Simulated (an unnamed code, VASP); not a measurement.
## Cross-check of CuPd (Skaergaardite) between VASP and the unnamed code

Aim: how closely do two programs agree when they are given the same cell, functional and k mesh? The cell comes out of the VASP series on this material, whose earlier steps may have relaxed, scaled or displaced it; both programs get it as it stands.

Main program and level: unnamed code; plane waves, with VASP 6.6.1 beside it; relaxation of cell and atoms at LDA.

## (1) The structure

The structure is cubic, space group Pm-3m (No. 221). The conventional cell has a = 2.934 Å, b = 2.934 Å, c = 2.934 Å, α = 90.00°, β = 90.00°, γ = 90.00°. Nearest to Pd lie 8 Cu at 2.54 Å. Nearest to Cu lie 8 Pd at 2.54 Å. Farther neighbours are not listed.

Coordinates:

```cif
data_structure
_symmetry_space_group_name_H-M 'Pm-3m'
_symmetry_Int_Tables_number 221
_cell_length_a 2.9338
_cell_length_b 2.9338
_cell_length_c 2.9338
_cell_angle_alpha 90.000
_cell_angle_beta 90.000
_cell_angle_gamma 90.000
_cell_volume 25.25
loop_
_atom_site_label
_atom_site_type_symbol
_atom_site_symmetry_multiplicity
_atom_site_Wyckoff_symbol
_atom_site_fract_x
_atom_site_fract_y
_atom_site_fract_z
_atom_site_occupancy
Pd1 Pd 1 b 0.50000 0.50000 0.50000 1
Cu1 Cu 1 a 0.00000 0.00000 0.00000 1
```

## (2) the unnamed code: relaxation of cell and atoms, LDA

The unnamed code runs on its default PAW (the set named soft_2) files.

The relaxed volume is the usual yardstick between codes: its relative difference is about their pressure difference at one cell divided by the bulk modulus.

Contents of input.yaml:

```yaml
crystal:
  lattice:
    - [2.9337591429, 0.0, 0.0]
    - [0.0, 2.9337591429, 0.0]
    - [0.0, 0.0, 2.9337591429]
  atoms:
    - { symbol: Pd, position: [0.5, 0.5, 0.5] }
    - { symbol: Cu, position: [0.0, 0.0, 0.0] }
hamiltonian:
  xc: lda
  pseudopotentials: { kind: paw }
kpoints:
  mp_grid: { grid: [16, 16, 16] }
scf:
  occupations: { method: methfessel_paxton, width: 0.15 }
relax:
  f_tol: 0.01
  max_steps: 60
  cell: { stress_tol: 0.05 }
output:
  forces: true
  stress: true
```

On the command line:

```sh
$ dft run input.yaml --threads 4 --pin off --max-ram 9216MiB --backend cpu --events-out ev --progress --plain --runs-dir out
```

Numbers of over 12 decimals in the logs are rounded to 6 here.

What it wrote:

```text
Engine: dft, aarch64-unknown-linux-gnu
Pseudopotentials: kind: paw
Pseudopotential: Pd, paw, valence charge 18, recommended cutoff 420 eV (normal), Pd.paw
Pseudopotential: Cu, paw, valence charge 19, recommended cutoff 420 eV (normal), Cu.paw
Functional definition: SPW92
  exchange = slater_x
  correlation = pw_c
Crystal: 2 atoms, lattice volume = 25.251 Å³
Basis set: ecut = 420 eV, 485 PW (Γ)
Bands: 23, of which v1, the nominal top of the filled ones, is band 19 counted from 1 (18 counted from 0)
Symmetry: 48 space group operations
Space group: Pm-3m (ITA 221), of the structure as read, at distance tolerance 2.9e-5 Å
k-points: 165 of 4096
Non-local potential: Pd, projectors of the file, l = 0: 2, l = 1: 2, l = 2: 2, l = 3: 1
Non-local potential: Cu, projectors of the file, l = 0: 3, l = 1: 2, l = 2: 3, l = 3: 1
PAW form: soft (Blöchl's): semilocal exchange-correlation on the pseudo side does not see the compensation charge
PAW frozen core: Pd, regenerated for the run's functional, and the local potential with it (the file was generated under x = pbe(κ = 0.804, μ = 0.219515), c = pbe(β = 0.066725))
PAW frozen core: Cu, regenerated for the run's functional, and the local potential with it (the file was generated under x = pbe(κ = 0.804, μ = 0.219515), c = pbe(β = 0.066725))
PAW one-centre angular grid: Pd, 590 points (default); XC on 64 Gauss nodes
PAW one-centre angular grid: Cu, 590 points (default); XC on 64 Gauss nodes
Initial density: superposition of atomic densities (neutral atoms: chi_scale 0, normalization atom), corrected by the library's trained network
Initial wavefunctions: pseudopotential atomic-orbital guess
Functional: x = slater, c = lda
SCF iter   1: F=—  HF=-13400.526288 eV  |F-HF|=—  |Δ(HF+E_count)|=         —  Δρ=1.66e-2  dr2=3.56e-2  ethr=1.77e-3  ⟨swp⟩=5.1  Hψ=15564  notcnv=0
preconditioner: auto → none  [metal: Δε(μ)=0.003 eV  Ē_g=11.024 eV  σ=0.150 eV  W_gap=0.02  n_scr=6 (ndim 8)  ℏωp=33.9 eV  f_vac=0.000  D(μ)=1.72/eV (n_scr^D=18)  sad-step TF]
SCF iter   2: F=—  HF=-13400.518396 eV  |F-HF|=—  |Δ(HF+E_count)|=   7.89e-3  S|Δr|=    0.00e0  Δρ=5.31e-3  dr2=6.65e-3  ethr=9.63e-5  ⟨swp⟩=2.3  Hψ=7180  notcnv=0
SCF iter   3: F=—  HF=-13400.517094 eV  |F-HF|=—  |Δ(HF+E_count)|=   1.30e-3  S|Δr|=    0.00e0  Δρ=1.34e-3  dr2=3.49e-4  ethr=1.80e-5  ⟨swp⟩=2.3  Hψ=5406  notcnv=0
SCF iter   4: F=—  HF=-13400.517017 eV  |F-HF|=—  |Δ(HF+E_count)|=   7.67e-5  S|Δr|=    0.00e0  Δρ=5.06e-4  dr2=6.46e-5  ethr=9.43e-7  ⟨swp⟩=1.2  Hψ=3803  notcnv=0
SCF iter   5: F=—  HF=-13400.517002 eV  |F-HF|=—  |Δ(HF+E_count)|=   1.49e-5  S|Δr|=    0.00e0  Δρ=5.97e-5  dr2=7.17e-7  ethr=1.75e-7  ⟨swp⟩=1.5  Hψ=4147  notcnv=0
SCF iter   6: F=-13400.517002 eV  HF=-13400.517002 eV  |F-HF|=2.82e-9  |Δ(HF+E_count)|=   2.98e-8  S|Δr|=    0.00e0  Δρ=6.27e-6  dr2=4.43e-9  ethr=2.70e-10  ⟨swp⟩=4.1  Hψ=13074  notcnv=0
SCF 1 converged in 6 iterations: F = -13400.517002 eV  dr2 = 4.43e-9
  greatest PAW one-centre occupation: 1.000 electrons in one spin orbital (limit 2), on the Cu atom at site 1 (counted from 0), in its partial waves of l = 0
relax step   1: F+E_penalty+E_count = -13400.51700218 eV  Δ(F+E_penalty+E_count) = +0.000e0 eV  max|allowed force component| = 9.427e-29 eV/Å  Δτ_max = 0.0000 Å  P = -0.883 GPa  Ω = 25.251 Å³  (6 SCF iters, dr2 threshold 1.00e-7 eV, accepted)
[...]
relax step   2: F+E_penalty+E_count = -13400.51734975 eV  Δ(F+E_penalty+E_count) = -3.476e-4 eV  max|allowed force component| = 5.489e-30 eV/Å  Δτ_max = 0.0000 Å  P = -0.051 GPa  Ω = 25.148 Å³  energy of the carried Pulay correction = +4.741e-5 eV  (4 SCF iters, dr2 threshold 2.00e-7 eV, accepted)
[...]
relax step   3: F+E_penalty+E_count = -13400.51735369 eV  Δ(F+E_penalty+E_count) = -3.948e-6 eV  max|allowed force component| = 1.144e-29 eV/Å  Δτ_max = 0.0000 Å  P = +0.000 GPa  Ω = 25.142 Å³  energy of the carried Pulay correction = +5.032e-5 eV  (3 SCF iters, dr2 threshold 6.54e-9 eV, accepted)
[...]
relax step   4: F+E_penalty+E_count = -13400.51730420 eV  Δ(F+E_penalty+E_count) = +4.950e-5 eV  max|allowed force component| = 1.058e-29 eV/Å  Δτ_max = 0.0000 Å  P = +0.001 GPa  Ω = 25.142 Å³  stress off target by 8.27e-4 GPa  SCF on the basis re-selected at this cell (its energy is not comparable with the rows above)  (5 SCF iters)
basis re-selected at this cell: Δ(F+E_penalty+E_count) = +4.950e-5 eV, ΔP = +0.001 GPa vs the last step (what re-selecting the basis moved, of the pressure what is left beyond the Pulay correction that the steps carried, after the strain that the cell walked since its last selection, with what the two solves' SCF thresholds leave and, on support functions, any second-order correction that the steps lacked; it is no m [...]
SCF converged after 5 iterations
Stability not checked: this state was not tested for a lower state beside it, because cold or Methfessel-Paxton smearing, or corrected tetrahedra, fill the levels in a way that the test cannot read (fill_not_monotonic; see scf.lower_state_search)
Free energy (F): -13400.517304 eV
Harris-Foulkes:  -13400.517304 eV  (|F-HF|=3.64e-12)
Internal energy: -13400.520157 eV  (E = F + TS)
E sigma→0 (E₀):  -13400.518017 eV
Entropy (-TS):   0.002853 eV (1.426 meV/atom)
Fermi energy:    18.992054 eV
--- Per-component energies (eV) ---
  E_band       = -448.784283
  E_kinetic    = 816.750462
  E_local      = -5704.285931  (includes V_loc(G=0)·N_el)
  E_nonlocal   = 618.332309
  E_hartree    = 2467.125077
  E_xc         = -257.905514
  E_vxc        = -328.369456  (∫ρ·V_xc dr)
  E_paw        = -5216.985107  (= ΣΔE_a)
  E_vpaw       = -785.462126  (= ΣTr[D̂ρ^β])
  E_aug_tail   = 0.000421  (compensation charges beyond the density's cutoff)
  E_ewald      = -6124.682267
  E_core_change = 1.130394  (= ΣΔE_core)
  E_smearing   = 0.002853  (= −TS)
  E_closure    = 0.000000  (closes the sum)
  Σ components = -13400.517304   (vs F -13400.517304, Δ=0.00e0)
--- Forces (eV/Å), atoms counted from 1 ---
  atom   1  Pd     0.00000000     0.00000000    -0.00000000
  atom   2  Cu    -0.00000000    -0.00000000     0.00000000
  max |Σ_I F_I| component: 2.09e-29 eV/Å
--- Stress (GPa, compression-positive) ---
        0.000827       0.000000       0.000000
        0.000000       0.000827       0.000000
        0.000000       0.000000       0.000827
  P = ⅓ Tr σ = 0.0008 GPa (0.008 kbar)
--- Relaxed structure (3 steps of the walk, 3 accepted, 1 SCFs on fresh bases) ---
  F+E_penalty+E_count = -13400.51730420 eV   max|allowed force component| = 1.058e-29 eV/Å   (the final SCF, on the basis selected at the relaxed cell)
  cell:  # Å, volume = 25.1418 Å³
    - [2.929537, 0, 0]
    - [0, 2.929537, 0]
    - [0, 0, 2.929537]
  atoms:
    - { symbol: Pd, position: [0.5, 0.5, 0.5] }
    - { symbol: Cu, position: [0, 0, 0] }
```

It took 4.2 s on 4 threads of Arm Neoverse V1, shared host; peak memory 0.4 GiB; 15 s of CPU time.

## (3) VASP: relaxation of cell and atoms, LDA

The same cell, functional (in two slightly different forms), mesh and smearing now go to VASP, with its own data sets and cutoff.

Lines of VASP's logs that name or quote its potential files are left out.

Contents of INCAR:

```
SYSTEM = CuPd
PREC = Accurate
ENCUT = 450
EDIFF = 1E-06
NELM = 100
ISMEAR = 1
SIGMA = 0.15
LREAL = .FALSE.
ALGO = Normal
GGA = CA
NBANDS = 16
LASPH = .TRUE.
LORBIT = 11
LWAVE = .FALSE.
LCHARG = .FALSE.
KPAR = 4
IBRION = 2
NSW = 50
ISIF = 3
EDIFFG = -0.006
```

Contents of POSCAR:

```
CuPd
1.0
    2.9337591429      0.0000000000      0.0000000000
    0.0000000000      2.9337591429      0.0000000000
    0.0000000000      0.0000000000      2.9337591429
Pd Cu
1 1
Direct
    0.5000000000      0.5000000000      0.5000000000
    0.0000000000      0.0000000000      0.0000000000
```

Contents of KPOINTS:

```
Automatic mesh
0
Gamma
16 16 16
0 0 0
```

The projector-augmented-wave data sets are Pd and Cu (LDA family, release 64).

On the command line:

```sh
$ mpirun -np 4 vasp_std
```

What it wrote:

```text
[banner, memory and clock lines left out]
running    4 mpi-ranks, on    1 nodes
 distrk:  each k-point on    1 cores,    4 groups
 distr:  one band on    1 cores,    1 groups

 POSCAR found type information on POSCAR PdCu
 POSCAR found :  2 types and       2 ions
 LDA part: xc-table for (Slater(with rela. corr.)+CA(PZ))
 , standard interpolation
 POSCAR, INCAR and KPOINTS ok, starting setup
 FFT: planning ... GRIDC
 FFT: planning ... GRID_SOFT
 FFT: planning ... GRID
 WAVECAR not read
 entering main loop
       N       E                     dE             d eps       ncg     rms          rms(c)
DAV:   1     0.976641906364E+02    0.97664E+02   -0.96519E+03  5800   0.171E+03
DAV:   2    -0.101491195670E+02   -0.10781E+03   -0.10219E+03  5408   0.279E+02
DAV:   3    -0.128348725212E+02   -0.26858E+01   -0.26297E+01  6640   0.532E+01
DAV:   4    -0.128773548064E+02   -0.42482E-01   -0.42467E-01  6264   0.534E+00
DAV:   5    -0.128792763970E+02   -0.19216E-02   -0.19216E-02  7976   0.122E+00    0.135E+01
DAV:   6    -0.135379526932E+02   -0.65868E+00   -0.24097E+01  5296   0.177E+02    0.957E+00
DAV:   7    -0.114557191518E+02    0.20822E+01   -0.54865E+00  6624   0.103E+02    0.281E+00
DAV:   8    -0.114330628256E+02    0.22656E-01   -0.29150E-01  6704   0.747E+00    0.196E+00
DAV:   9    -0.114222770884E+02    0.10786E-01   -0.62367E-03  8024   0.148E+00    0.276E-01
DAV:  10    -0.114215393780E+02    0.73771E-03   -0.57740E-03  6048   0.338E+00    0.972E-02
DAV:  11    -0.114214515795E+02    0.87798E-04   -0.46791E-04  8240   0.668E-01    0.338E-02
DAV:  12    -0.114214349199E+02    0.16660E-04   -0.78271E-05  7544   0.388E-01    0.724E-03
DAV:  13    -0.114214345347E+02    0.38523E-06   -0.80411E-06  7480   0.463E-02
   1 F= -.11421435E+02 E0= -.11422511E+02  d E =-.114214E+02
 curvature:   0.00 expect dE= 0.000E+00 dE for cont linesearch  0.000E+00
 trial: gam= 0.00000 g(F)=  0.000E+00 g(S)=  0.554E-03 ort = 0.000E+00 (trialstep = 0.100E+01)
 search vector abs. value=  0.554E-03
 bond charge predicted
       N       E                     dE             d eps       ncg     rms          rms(c)
DAV:   1    -0.114363036450E+02   -0.14869E-01   -0.19324E-01  5392   0.107E+01    0.100E+00
DAV:   2    -0.114270387494E+02    0.92649E-02   -0.95462E-02  5376   0.119E+01    0.534E-01
DAV:   3    -0.114231057871E+02    0.39330E-02   -0.40798E-02  5528   0.991E+00    0.370E-01
DAV:   4    -0.114215151354E+02    0.15907E-02   -0.34776E-03  7216   0.274E+00    0.131E-01
DAV:   5    -0.114213412860E+02    0.17385E-03   -0.66867E-04  8136   0.971E-01    0.341E-02
DAV:   6    -0.114213234624E+02    0.17824E-04   -0.11622E-04  7992   0.295E-01    0.381E-03
DAV:   7    -0.114213233856E+02    0.76746E-07   -0.17584E-06  4224   0.132E-02
   2 F= -.11421323E+02 E0= -.11422373E+02  d E =0.111149E-03
 trial-energy change:    0.000111  1 .order    0.000094   -0.000554    0.000741
 step:   0.4081(harm=  0.4276)  dis= 0.00000  next Energy=   -11.421546 (dE=-0.112E-03)
 bond charge predicted
       N       E                     dE             d eps       ncg     rms          rms(c)
DAV:   1    -0.114267758197E+02   -0.54524E-02   -0.67623E-02  5376   0.637E+00    0.585E-01
DAV:   2    -0.114234372138E+02    0.33386E-02   -0.31245E-02  5376   0.706E+00    0.293E-01
DAV:   3    -0.114220826964E+02    0.13545E-02   -0.13692E-02  5504   0.558E+00    0.210E-01
DAV:   4    -0.114216045449E+02    0.47815E-03   -0.10805E-03  7184   0.157E+00    0.709E-02
DAV:   5    -0.114215482609E+02    0.56284E-04   -0.10550E-04  8008   0.316E-01    0.761E-03
DAV:   6    -0.114215479883E+02    0.27262E-06   -0.11215E-05  6544   0.400E-02    0.243E-03
DAV:   7    -0.114215479055E+02    0.82768E-07   -0.93931E-08  2992   0.963E-03
   3 F= -.11421548E+02 E0= -.11422614E+02  d E =-.113371E-03
 curvature:  -0.21 expect dE=-0.105E-07 dE for cont linesearch -0.105E-07
 trial: gam= 0.00000 g(F)=  0.226E-66 g(S)=  0.491E-07 ort =-0.521E-05 (trialstep = 0.882E+00)
 search vector abs. value=  0.492E-07
 reached required accuracy - stopping structural energy minimisation
```

Parts of OUTCAR (step 3):

```text
ion  position               nearest neighbor table
   1  0.500  0.500  0.500-   2 2.54   2 2.54   2 2.54   2 2.54   2 2.54   2 2.54   2 2.54   2 2.54

  LATTYP: Found a simple cubic cell.
 ALAT       =     2.9337591429

 Subroutine GETGRP returns: Found 48 space group operations
 (whereof 48 operations were pure point group operations)

The static configuration has the point symmetry O_h .

 Found    165 irreducible k-points:

   k-points           NKPTS =    165   k-points in BZ     NKDIM =    165   number of bands    NBANDS=     16

   dimension x,y,z NGX =    20 NGY =   20 NGZ =   20
   dimension x,y,z NGXF=    40 NGYF=   40 NGZF=   40

   ENCUT  =  450.0 eV  33.07 Ry    5.75 a.u.   5.07  5.07  5.07*2*pi/ulx,y,z

   NELECT =      21.0000    total number of electrons

 k-points in reciprocal lattice and weights: Automatic mesh
   0.00000000  0.00000000  0.00000000       0.000
   0.06250000  0.00000000  0.00000000       0.001
   0.12500000  0.00000000  0.00000000       0.001
   0.18750000  0.00000000  0.00000000       0.001
   0.25000000  0.00000000  0.00000000       0.001
   0.31250000  0.00000000  0.00000000       0.001
   0.37500000  0.00000000  0.00000000       0.001
   0.43750000  0.00000000  0.00000000       0.001
   0.50000000  0.00000000  0.00000000       0.001
[...]
0.50000000  0.50000000  0.43750000       0.001
   0.50000000  0.50000000  0.50000000       0.000

 average (electrostatic) potential at core
       1 -71.2291       2 -62.2404

 E-fermi :   8.9480

 k-point     1 :       0.0000    0.0000    0.0000
  band No.  band energies     occupation
    ...
      7       7.7895      2.00000
      8       7.7895      2.00000
      9       8.8744      1.72919
     10       8.8744      1.72919
     11       8.8744      1.72919
     12      18.1233      0.00000
     13      18.1233      0.00000
     14      18.1233      0.00000
     15      25.6598      0.00000
     16      25.6598      0.00000

 k-point     2 :       0.0625    0.0000    0.0000
  band No.  band energies     occupation
    ...
      7       7.7550      2.00000
      8       7.8030      2.00000
      9       8.7948      2.05436
     10       8.7948      2.05436
     11       8.8507      1.88099
     12      17.6443      0.00000
     13      18.2907      0.00000
     14      18.2907      0.00000
     15      25.5877      0.00000
     16      25.8862      0.00000

 k-point     3 :       0.1250    0.0000    0.0000
  band No.  band energies     occupation
    ...
      7       7.6534      2.00000
      8       7.8431      2.00000
      9       8.5761      2.00254
     10       8.5761      2.00254
     11       8.7808      2.06658
     12      16.5013      0.00000
     13      18.7720      0.00000
     14      18.7720      0.00000
     15      25.3845      0.00000
     16      26.0547      0.00000

  Total        0.0008235      0.0008235      0.0008235     -0.0000000     -0.0000000     -0.0000000
  in kB        0.0523871      0.0523871      0.0523871     -0.0000000     -0.0000000     -0.0000000
  external PRESSURE =       0.0523871 kB  Pullay stress =       0.0000000 kB

  energy-cutoff  :      450.00
  volume of cell :       25.19
      direct lattice vectors                 reciprocal lattice vectors
     2.931232417  0.000000000 -0.000000000     0.341153432  0.000000000 -0.000000000
    -0.000000000  2.931232417  0.000000000    -0.000000000  0.341153432  0.000000000
     0.000000000 -0.000000000  2.931232417     0.000000000 -0.000000000  0.341153432

 POSITION                                       TOTAL-FORCE (eV/Angst)
 -----------------------------------------------------------------------------------
      1.46562      1.46562      1.46562        -0.000000      0.000000      0.000000
      0.00000      0.00000      0.00000         0.000000     -0.000000      0.000000
 -----------------------------------------------------------------------------------
    total drift:                               -0.000000      0.000000      0.000000

  FREE ENERGIE OF THE ION-ELECTRON SYSTEM (eV)
  ---------------------------------------------------
  free  energy   TOTEN  =       -11.4215479055 eV

  energy  without entropy=      -11.4247448839  energy(sigma->0) =      -11.42261357

 reached required accuracy - stopping structural energy minimisation

 total charge
# of ion       s       p       d       tot
------------------------------------------
    1        0.497   0.527   8.591   9.614
    2        0.468   0.392   9.200  10.060
--------------------------------------------------
tot          0.964   0.919  17.791  19.674

[... 3 further parts left out ...]
```

CONTCAR:

```
CuPd
   1.00000000000000
     2.9312324166342290    0.0000000000000000   -0.0000000000000000
    -0.0000000000000000    2.9312324166342290    0.0000000000000000
     0.0000000000000000   -0.0000000000000000    2.9312324166342290
  Pd              Cu
     1     1
Direct
     0.5000000000000000    0.5000000000000000    0.5000000000000000
     0.0000000000000000    0.0000000000000000    0.0000000000000000
```

## (4) Comparison

Known differences besides the PAW data sets themselves: the two LDA forms differ slightly; both relaxations stop at a tolerance, which leaves soft axes loose, and VASP keeps its plane-wave basis; the data sets hold 37 valence electrons in the unnamed code (default PAW (the set named soft_2) files) and 21 in VASP; the cutoff is 420 eV in the unnamed code and 450 eV in VASP; the unnamed code makes its cores anew for this functional, VASP keeps those of its LDA data sets; the unnamed code adds a Pulay correction to the stress that steers its cell, VASP none. Total energies have different zeros and are not compared.

Compared:

```tsv
quantity	unnamed code	VASP	difference
volume (Å³)	25.14	25.19	-0.17 %
edge a after relaxation, in the typed setting (Å)	2.929	2.931	-0.06 %
```

The walks stopped with 0.00 GPa left in the unnamed code and 0.01 GPa in VASP; each walk ends within a tolerance, so the volume difference is uncertain by about these residues over the bulk modulus, most in soft cells.

## (5) Results

| Property | Result |
| --- | --- |
| difference in volume (relaxation of cell and atoms, LDA) | -0.17 % |

**Reading.** The difference in volume is -0.17 % (relaxation of cell and atoms, LDA), within the 1.2 % picked in this series as the mark of a large difference, as far as the stopping tolerances let one tell. How closely two codes agree says nothing of how well the functional describes the real material.

[Lines on the potential files, build, host, timing and source positions are cut from VASP's logs without a mark.]

[Logs are printed without paths, hosts, clocks, repeated set-up lines and the standing remarks that a program may print on its own settings, such as how far it seeks lower states.]

[Hosts, paths, dates, database ids (printed as entryN), source tags and the programs' standing remarks are cut or masked in the printed files.]
